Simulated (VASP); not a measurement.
Question: What does r2SCAN meta-GGA, VASP's PBE PAW potentials (set 64) run with VASP give for Li2O (antifluorite)?

Answer: 
The space group is Fm-3m (225) and the cell is a = 4.5823 Å, b = 4.5823 Å, c = 4.5823 Å, α = 90.00°, β = 90.00°, γ = 90.00°. The volume per atom is 8.02 Å³/atom and the band gap (over mesh and band path) is 5.71 eV. The smallest direct gap (over mesh and band path) is 6.29 eV, the band-edge character comes out as indirect, Γ to X and the density comes out as 2.06 g/cm³.
Measured: gap 8.00 eV (computed value off by -2.29 eV), as given by Das et al., (2018), arXiv:1807.05623.

The compound is Li2O in the antifluorite structure. It was relaxed first. Symmetry was kept, so distortions that lower it aren't found.
